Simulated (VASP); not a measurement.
A run of VASP 6.6.1 is set up as follows.

The input POSCAR:

```
LuSe
1.0
    0.0000000000      2.7880000000      2.7880000000
    2.7880000000      0.0000000000      2.7880000000
    2.7880000000      2.7880000000      0.0000000000
Lu Se
1 1
Direct
    0.0000000000      0.0000000000      0.0000000000
    0.5000000000      0.5000000000      0.5000000000
```

INCAR.step1

```
  PREC = Accurate
  ENCUT = 600
  EDIFF = 1E-8
  ISMEAR = 0
  SIGMA = 0.05
  LREAL = False
  LASPH = True
  NELM = 80
  ALGO = Normal
  ISIF = 3
  LWAVE = False
  LCHARG = False
  GGA = PS
  LUSE_VDW = True
  IVDW_NL = 2
  BPARAM = 20.0
  CPARAM = 0.0093
  IBRION = 2
  NSW = 40
  EDIFFG = -0.002
```

The input INCAR.step2:

```
  PREC = Accurate
  ENCUT = 600
  EDIFF = 1E-8
  ISMEAR = 0
  SIGMA = 0.05
  LREAL = False
  LASPH = True
  NELM = 80
  ALGO = Normal
  ISIF = 3
  LWAVE = False
  LCHARG = False
  GGA = PS
  LUSE_VDW = True
  IVDW_NL = 2
  BPARAM = 20.0
  CPARAM = 0.0093
  IBRION = 6
  NFREE = 2
  POTIM = 0.015
  NSW = 1
```

The input KPOINTS:

```
Automatic mesh
0
Gamma
  6 6 6
```

Potentials or basis: VASP PAW PBE potentials, release 64 (Lu_3, Se), 4f in core.

The run is started by

```bash
$ cat potpaw_PBE.64/Lu_3/POTCAR potpaw_PBE.64/Se/POTCAR > POTCAR
$ cp INCAR.step1 INCAR
$ mpirun -np 1 vasp_std > vasp.out
$ cp CONTCAR POSCAR
$ cp INCAR.step2 INCAR
$ mpirun -np 1 vasp_std > vasp.out
```

What does it give for the elastic constants C11, C12, C44?

264, 16, 22 GPa.

Predict the Voigt bulk modulus.

98 GPa.

Predict the highest phonon frequency at Γ, LO-TO splitting left out.

199 cm⁻¹.

Predict the space group after relaxing (to 0.05 Å).

Fm-3m (No. 225).

Estimate the relaxed cell.

a = 3.919 Å, b = 3.919 Å, c = 3.919 Å, α = 60.00°, β = 60.00°, γ = 60.00°.

Final structure:
```yaml
crystal:
  lattice:
    - [0.00000, 2.77096, 2.77096]
    - [2.77096, 0.00000, 2.77096]
    - [2.77096, 2.77096, 0.00000]
  atoms:
    - { symbol: Lu, position: [0.00000, 0.00000, 0.00000] }
    - { symbol: Se, position: [0.50000, 0.50000, 0.50000] }
```

Caveat: the PAW data sets were made with another functional, which shifts forces and pressure a little. Spin-orbit coupling is left out, which matters for the levels of Lu.

Time and hardware: the VASP run behind this (2 atoms in its input) needed 9.9 min of wall time on one MPI rank of AMD EPYC 9R45 (Zen 5). The host was shared, so the time is rough.
